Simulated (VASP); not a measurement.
# MgSi11N15 (a cell with a defect) in VASP: further runs

The runs below take MgSi11N15 (a cell with a defect) through single point, with PBE.

Program: VASP 6.6.1. These are calculated values, not measurements. Logs are shortened: lines on timing, memory, paths and dates and some standing lists are left out, and cuts for length are marked.

## (1) The cell of the first run

The cell holds a defect, 27 atoms: a = 7.663 Å, b = 7.663 Å, c = 5.852 Å, α = 90.00°, β = 90.00°, γ = 120.00°.

## (2) Single point, PBE

INCAR reads:

```
PREC     = Accurate       # precision mode
ENCUT    = 520            # plane-wave cutoff, eV
EDIFF    = 1E-6           # SCF threshold, eV
ISMEAR   = -1             # smearing method
SIGMA    = 0.01           # smearing width, eV
LREAL    = False          # projectors in reciprocal space
LASPH    = True           # aspherical terms in the spheres
NELM     = 120            # most SCF steps
ALGO     = Normal         # electronic algorithm
ISIF     = 2              # what is computed and relaxed
LWAVE    = False          # write WAVECAR
LCHARG   = False          # write CHGCAR
GGA      = PE             # functional
NELECT   = 122.0        
NBANDS   = 80             # bands
GGA_COMPAT= False
```

KPOINTS reads:

```
Automatic mesh
0
Gamma
  1 1 1
```

POSCAR reads:

```
MgSi11N15
1.0
    7.6633883346      0.0000000000      0.0000000000
   -3.8316941673      6.6366889768      0.0000000000
    0.0000000000      0.0000000000      5.8522779955
Si N Mg
11 15 1
Direct
    0.2304281122      0.8237692148      0.3768621142
    0.3900316166      0.2282024459      0.1268930723
    0.8198350972      0.5881831612      0.1260361321
    0.1774779070      0.4060047012      0.3695700562
    0.5915668646      0.7658036545      0.3745645737
    0.7658479364      0.1759883869      0.1258905888
    0.2301015954      0.8235940650      0.8715479564
    0.8295467889      0.5852650434      0.6251841000
    0.1786180596      0.4068826814      0.8793019884
    0.5916356569      0.7664845140      0.8737506513
    0.7755539462      0.1842194121      0.6246949108
    0.3346257623      0.6669466322      0.3673144655
    0.6566920258      0.3278744621      0.1289344724
    0.9657680359      0.6608042120      0.3712090152
    0.2934552191      0.9651796132      0.1243968733
    0.6793381020      0.7108897576      0.1241418323
    0.3259494280      0.3060102660      0.3614763052
    0.0236067901      0.3371674289      0.1237126437
    0.7018655457      0.0319242181      0.3782504948
    0.3348304834      0.6675759241      0.8760334891
    0.9649889758      0.6605236876      0.8801658936
    0.2916541564      0.9507195340      0.6244915026
    0.6729556888      0.6957993249      0.6247225262
    0.3321386680      0.3120534653      0.8923831117
    0.0345395641      0.3368594599      0.6249493448
    0.7000188228      0.0333059385      0.8725361141
    0.4365690964      0.2467773240      0.6260195885
```

Potentials or basis: VASP PAW PBE potentials, release 64 (Si, N, Mg).

Started as:

```
$ cat potpaw_PBE.64/Si/POTCAR potpaw_PBE.64/N/POTCAR potpaw_PBE.64/Mg/POTCAR > POTCAR
$ mpirun -np 1 vasp_gam > vasp.out
```

OUTCAR:

```text
PREC = Accurate
   ENCUT = 520
   EDIFF = 1E-6
   ISMEAR = -1
   LREAL = False
   LASPH = True
   NELM = 120
   ISIF = 2
   GGA = PE
   NELECT = 122.0

 ion  position               nearest neighbor table
   1  0.230  0.824  0.377-  22 1.68  12 1.74  15 1.75  14 1.77   7 2.90   7 2.96   5 3.01   4 3.02
                             8 3.05   2 3.07   3 3.10  27 3.16
   2  0.390  0.228  0.127-  17 1.67  24 1.67  15 1.77  13 1.79  27 2.94  27 2.95   4 2.96   9 2.97
                             3 3.06   1 3.07   7 3.09   6 3.10
   3  0.820  0.588  0.126-  14 1.73  21 1.73  13 1.75  16 1.75   8 2.92   8 2.93   6 2.97   2 3.06
                             5 3.07  10 3.08   1 3.10   7 3.11
   4  0.177  0.406  0.370-  17 1.66  12 1.74  18 1.77  25 1.77   9 2.87   2 2.96   9 2.98   5 2.99
                             1 3.02  11 3.06   6 3.09  27 3.18
   5  0.592  0.766  0.375-  12 1.72  16 1.75  19 1.77  23 1.78  10 2.92  10 2.93   4 2.99   1 3.01
                             3 3.07   6 3.10  11 3.15   8 3.15
   6  0.766  0.176  0.126-  18 1.73  13 1.74  26 1.76  19 1.76  11 2.92  11 2.93   3 2.97   4 3.09
                             5 3.10   2 3.10  10 3.10   9 3.10
   7  0.230  0.824  0.872-  22 1.67  20 1.74  15 1.75  21 1.78   1 2.90   1 2.96  10 3.01   9 3.02
                             8 3.04   2 3.09   3 3.11  27 3.16
   8  0.830  0.585  0.625-  14 1.74  21 1.74  23 1.78  27 2.83  11 2.89   3 2.92   3 2.93   7 3.04
                             1 3.05  10 3.15   5 3.15
   9  0.179  0.407  0.879-  24 1.67  20 1.74  18 1.76  25 1.77   4 2.87   2 2.97  10 2.98   4 2.98
[... 8 lines left out ...]
  15  0.293  0.965  0.124-   1 1.75   7 1.75   2 1.77
  16  0.679  0.711  0.124-   3 1.75   5 1.75  10 1.75
  17  0.326  0.306  0.361-   4 1.66   2 1.67  27 1.93
  18  0.024  0.337  0.124-   6 1.73   9 1.76   4 1.77
  19  0.702  0.032  0.378-   6 1.76  11 1.76   5 1.77
  20  0.335  0.668  0.876-  10 1.72   9 1.74   7 1.74
  21  0.965  0.661  0.880-   3 1.73   8 1.74   7 1.78
  22  0.292  0.951  0.624-   7 1.67   1 1.68  27 1.97
  23  0.673  0.696  0.625-  10 1.77   5 1.78   8 1.78
  24  0.332  0.312  0.892-   9 1.67   2 1.67  27 1.93
  25  0.035  0.337  0.625-  11 1.73   9 1.77   4 1.77
  26  0.700  0.033  0.873-   6 1.76  11 1.76  10 1.78
  27  0.437  0.247  0.626-  17 1.93  24 1.93  22 1.97   8 2.83  11 2.87   2 2.94   2 2.95   7 3.16
                             1 3.16   9 3.17   4 3.18

  LATTYP: Found a hexagonal cell.
 ALAT       =     7.6633883346
 C/A-ratio  =     0.7636671587

  Lattice vectors:

 A1 = (   7.6633883346,   0.0000000000,   0.0000000000)
 A2 = (  -3.8316941673,   6.6366889768,   0.0000000000)
 A3 = (   0.0000000000,   0.0000000000,   5.8522779955)

Analysis of symmetry for initial positions (statically):
=====================================================================
 Subroutine PRICEL returns:
 Original cell was already a primitive cell.

[... 158 lines left out ...]
   NELECT =     122.0000    total number of electrons
   NUPDOWN=      -1.0000    fix difference up-down
   EMIN   =  10.00;   EMAX   =-10.00  energy-range for DOS
   EFERMI =   0.00;   METHOD = LEGACY
   ISMEAR =    -1;   SIGMA  =   0.01  broadening in eV -4-tet -1-fermi 0-gaus
   EFERMI_NEDOS =   21; number of points for ismear=-14 and -15
   IALGO  =     38    algorithm
   IMIX   =      4    mixing-type and parameters
     AMIX     =   0.40;   BMIX     =  1.00
     AMIX_MAG =   1.60;   BMIX_MAG =  1.00
  volume/ion in A,a.u.               =      11.02        74.39
  Fermi-wavevector in a.u.,A,eV,Ry     =   1.216081  2.298059 20.121003  1.478852
  Thomas-Fermi vector in A             =   2.351446
   LORBIT       =      0    0 simple, 1 ext, 2 COOP (PROOUT), +10 PAW based schemes
   GGA     = PE    functional components
   LHFCALC =     F    Hartree Fock is set to
   AEXX    =    0.0000 exact exchange contribution
   IVDW    =     0    specifies the selected vdW correction
   LEPSILON=     F    determine dielectric tensor
   LRPA    =     F    only Hartree local field effects (RPA)
 non-spin polarized calculation
  energy-cutoff  :      520.00
  volume of cell :      297.64
 maximum number of plane-waves:      3980
 NGX is ok and might be reduce to    60
   NGX = 29   NGY = 29   NGZ = 21

 number of electron     121.9999999 magnetization

 Free energy of the ion-electron system (eV)
  ---------------------------------------------------
  ext. energy  EPLUGINS =         0.00000000
  ---------------------------------------------------
  free energy    TOTEN  =      -201.28890930 eV

  energy without entropy =     -201.28890930  energy(sigma->0) =     -201.28890930

 E-fermi :   6.4023     XC(G=0): -10.5653

 val. band max:        6.1571178326   @ k =   0.0000   0.0000   0.0000
 cond. band min:       8.7479460860   @ k =   0.0000   0.0000   0.0000
 fundamental gap:      2.5908282534
 Fermi energy:         6.4022996133

 k-point     1 :       0.0000    0.0000    0.0000
  band No.  band energies     occupation
      1     -11.8576      2.00000
      2     -10.5959      2.00000
      3     -10.2996      2.00000
      4      -9.9505      2.00000
      5      -9.6327      2.00000
      6      -9.6122      2.00000
[... 65 lines left out ...]
     72      11.9752      0.00000
     73      12.2473      0.00000
 [bands above 73 left out]

------------------------ aborting loop because EDIFF is reached ----------------------------------------

  FORCE on cell =-STRESS in cart. coord.  units (eV):
  Direction    XX          YY          ZZ          XY          YZ          ZX
  --------------------------------------------------------------------------------------
  -------------------------------------------------------------------------------------
  Total       10.1031133      6.4189456     30.5775576     -1.2340281     -0.0046727      0.0757289
  in kB       54.3836761     34.5523057    164.5948070     -6.6426042     -0.0251524      0.4076383
  external PRESSURE =      84.5102630 kB  Pullay stress =       0.0000000 kB

 VOLUME and BASIS-vectors are now :
 -----------------------------------------------------------------------------
  energy-cutoff  :      520.00
  volume of cell :      297.64
      direct lattice vectors                 reciprocal lattice vectors
     7.663388335  0.000000000  0.000000000     0.130490581  0.075338772  0.000000000
    -3.831694167  6.636688977  0.000000000     0.000000000  0.150677545  0.000000000
     0.000000000  0.000000000  5.852277995     0.000000000  0.000000000  0.170873633

 POSITION                                       TOTAL-FORCE (eV/Angst)
 -----------------------------------------------------------------------------------
     -1.39057      5.46710      2.20550         0.010873      0.416891      0.193824
      2.11456      1.51451      0.74261        -0.263533      0.057574     -0.088020
      4.02898      3.90359      0.73760         0.123208      0.360670     -0.078760
     -0.19560      2.69453      2.16283        -0.391162     -0.142789     -0.064503
      1.59908      5.08240      2.19206         0.415092     -0.251867     -0.026207
      5.19466      1.16798      0.73675         0.426565     -0.189294     -0.087039
[... 19 lines left out ...]
      5.23690      0.22104      5.10632         0.092673      0.580723     -0.366191
      2.40002      1.63778      3.66364        -0.102025      0.154491      0.039639
 -----------------------------------------------------------------------------------
    total drift:                                0.000413      0.000067     -0.000357

  FREE ENERGIE OF THE ION-ELECTRON SYSTEM (eV)
  ---------------------------------------------------
  free  energy   TOTEN  =      -201.2889092965 eV

  energy  without entropy=     -201.2889092965  energy(sigma->0) =     -201.28890930
```

OSZICAR:

```text
N       E                     dE             d eps       ncg     rms          rms(c)
DAV:   1     0.109753908400E+04    0.10975E+04   -0.66906E+04   160   0.147E+03
DAV:   2    -0.106365616197E+03   -0.12039E+04   -0.11518E+04   240   0.344E+02
DAV:   3    -0.233863615594E+03   -0.12750E+03   -0.12636E+03   192   0.117E+02
DAV:   4    -0.237096845595E+03   -0.32332E+01   -0.32226E+01   200   0.205E+01
DAV:   5    -0.237163056016E+03   -0.66210E-01   -0.66098E-01   192   0.300E+00    0.407E+01
DAV:   6    -0.201467275683E+03    0.35696E+02   -0.13891E+02   184   0.359E+01    0.178E+01
DAV:   7    -0.201411379704E+03    0.55896E-01   -0.79104E+00   192   0.957E+00    0.888E+00
DAV:   8    -0.201291220956E+03    0.12016E+00   -0.68190E-01   184   0.310E+00    0.343E+00
DAV:   9    -0.201279908322E+03    0.11313E-01   -0.11746E-01   192   0.156E+00    0.590E-01
DAV:  10    -0.201286222524E+03   -0.63142E-02   -0.34423E-02   184   0.646E-01    0.413E-01
DAV:  11    -0.201287552877E+03   -0.13304E-02   -0.39027E-03   184   0.267E-01    0.220E-01
DAV:  12    -0.201288768650E+03   -0.12158E-02   -0.18465E-03   184   0.157E-01    0.433E-02
DAV:  13    -0.201288871250E+03   -0.10260E-03   -0.15471E-04   200   0.525E-02    0.259E-02
DAV:  14    -0.201288896140E+03   -0.24890E-04   -0.72359E-05   176   0.306E-02    0.105E-02
DAV:  15    -0.201288906139E+03   -0.99994E-05   -0.97846E-06   192   0.129E-02    0.564E-03
DAV:  16    -0.201288908938E+03   -0.27990E-05   -0.28933E-06   152   0.597E-03    0.220E-03
DAV:  17    -0.201288909297E+03   -0.35848E-06   -0.61717E-07   136   0.329E-03
   1 F= -.20128891E+03 E0= -.20128891E+03  d E =-.114755E-10
```

stdout:

```text
POSCAR found type information on POSCAR SiN Mg
 POSCAR found :  3 types and      27 ions
 scaLAPACK will be used
 -----------------------------------------------------------------------------
|                                                                             |
|                                                                             |
|     You have a (more or less) 'large supercell' and for larger cells it     |
|     might be more efficient to use real-space projection operators.         |
|     Therefore, try LREAL= Auto in the INCAR file.                           |
|     Mind: For very accurate calculation, you might also keep the            |
|     reciprocal projection scheme (i.e. LREAL=.FALSE.).                      |
|                                                                             |
 -----------------------------------------------------------------------------

 LDA part: xc-table for (Slater+PW92), standard interpolation
 POSCAR, INCAR and KPOINTS ok, starting setup
 FFT: planning ... GRIDC
 FFT: planning ... GRID_SOFT
 FFT: planning ... GRID
 WAVECAR not read
 entering main loop
 the old and the new charge density differ
 old charge density:   121.00000 new  122.00000
    0.407E+01
```

It took 63 s on 1 thread of Intel Xeon 6975P-C (Granite Rapids), shared host; peak memory 0.39 GiB.

What came out:

- Free energy: -201.2889 eV
- Largest force: 0.867 eV/Å

Forces on the atoms (eV/Å):
```
Si   0.011  0.417  0.194
Si  -0.264  0.058 -0.088
Si   0.123  0.361 -0.079
Si  -0.391 -0.143 -0.065
Si   0.415 -0.252 -0.026
Si   0.427 -0.189 -0.087
Si  -0.008  0.426 -0.107
Si   0.090  0.134  0.078
Si  -0.326 -0.178  0.068
Si   0.403 -0.251  0.081
Si  -0.065 -0.331  0.101
N   -0.075  0.040  0.128
N   -0.022 -0.104 -0.030
N   -0.421 -0.201  0.671
N   -0.006 -0.480 -0.015
N   -0.408  0.386  0.065
N    0.321 -0.155  0.047
N    0.247  0.056  0.084
N    0.014  0.717  0.300
N   -0.089  0.036  0.065
N   -0.360 -0.179 -0.768
N    0.003 -0.852 -0.049
N   -0.205  0.175 -0.071
N    0.234 -0.170 -0.145
N    0.361 -0.054 -0.025
N    0.093  0.581 -0.366
Mg  -0.102  0.154  0.040
```

Caveat: the k points lie up to 1.07 Å⁻¹ apart; the cell carries a net charge on a neutralising background, which shifts energy and pressure; the cell is charged against a uniform background, so pressure and absolute levels hang on convention.

(Part 1 of 2 ends here.)
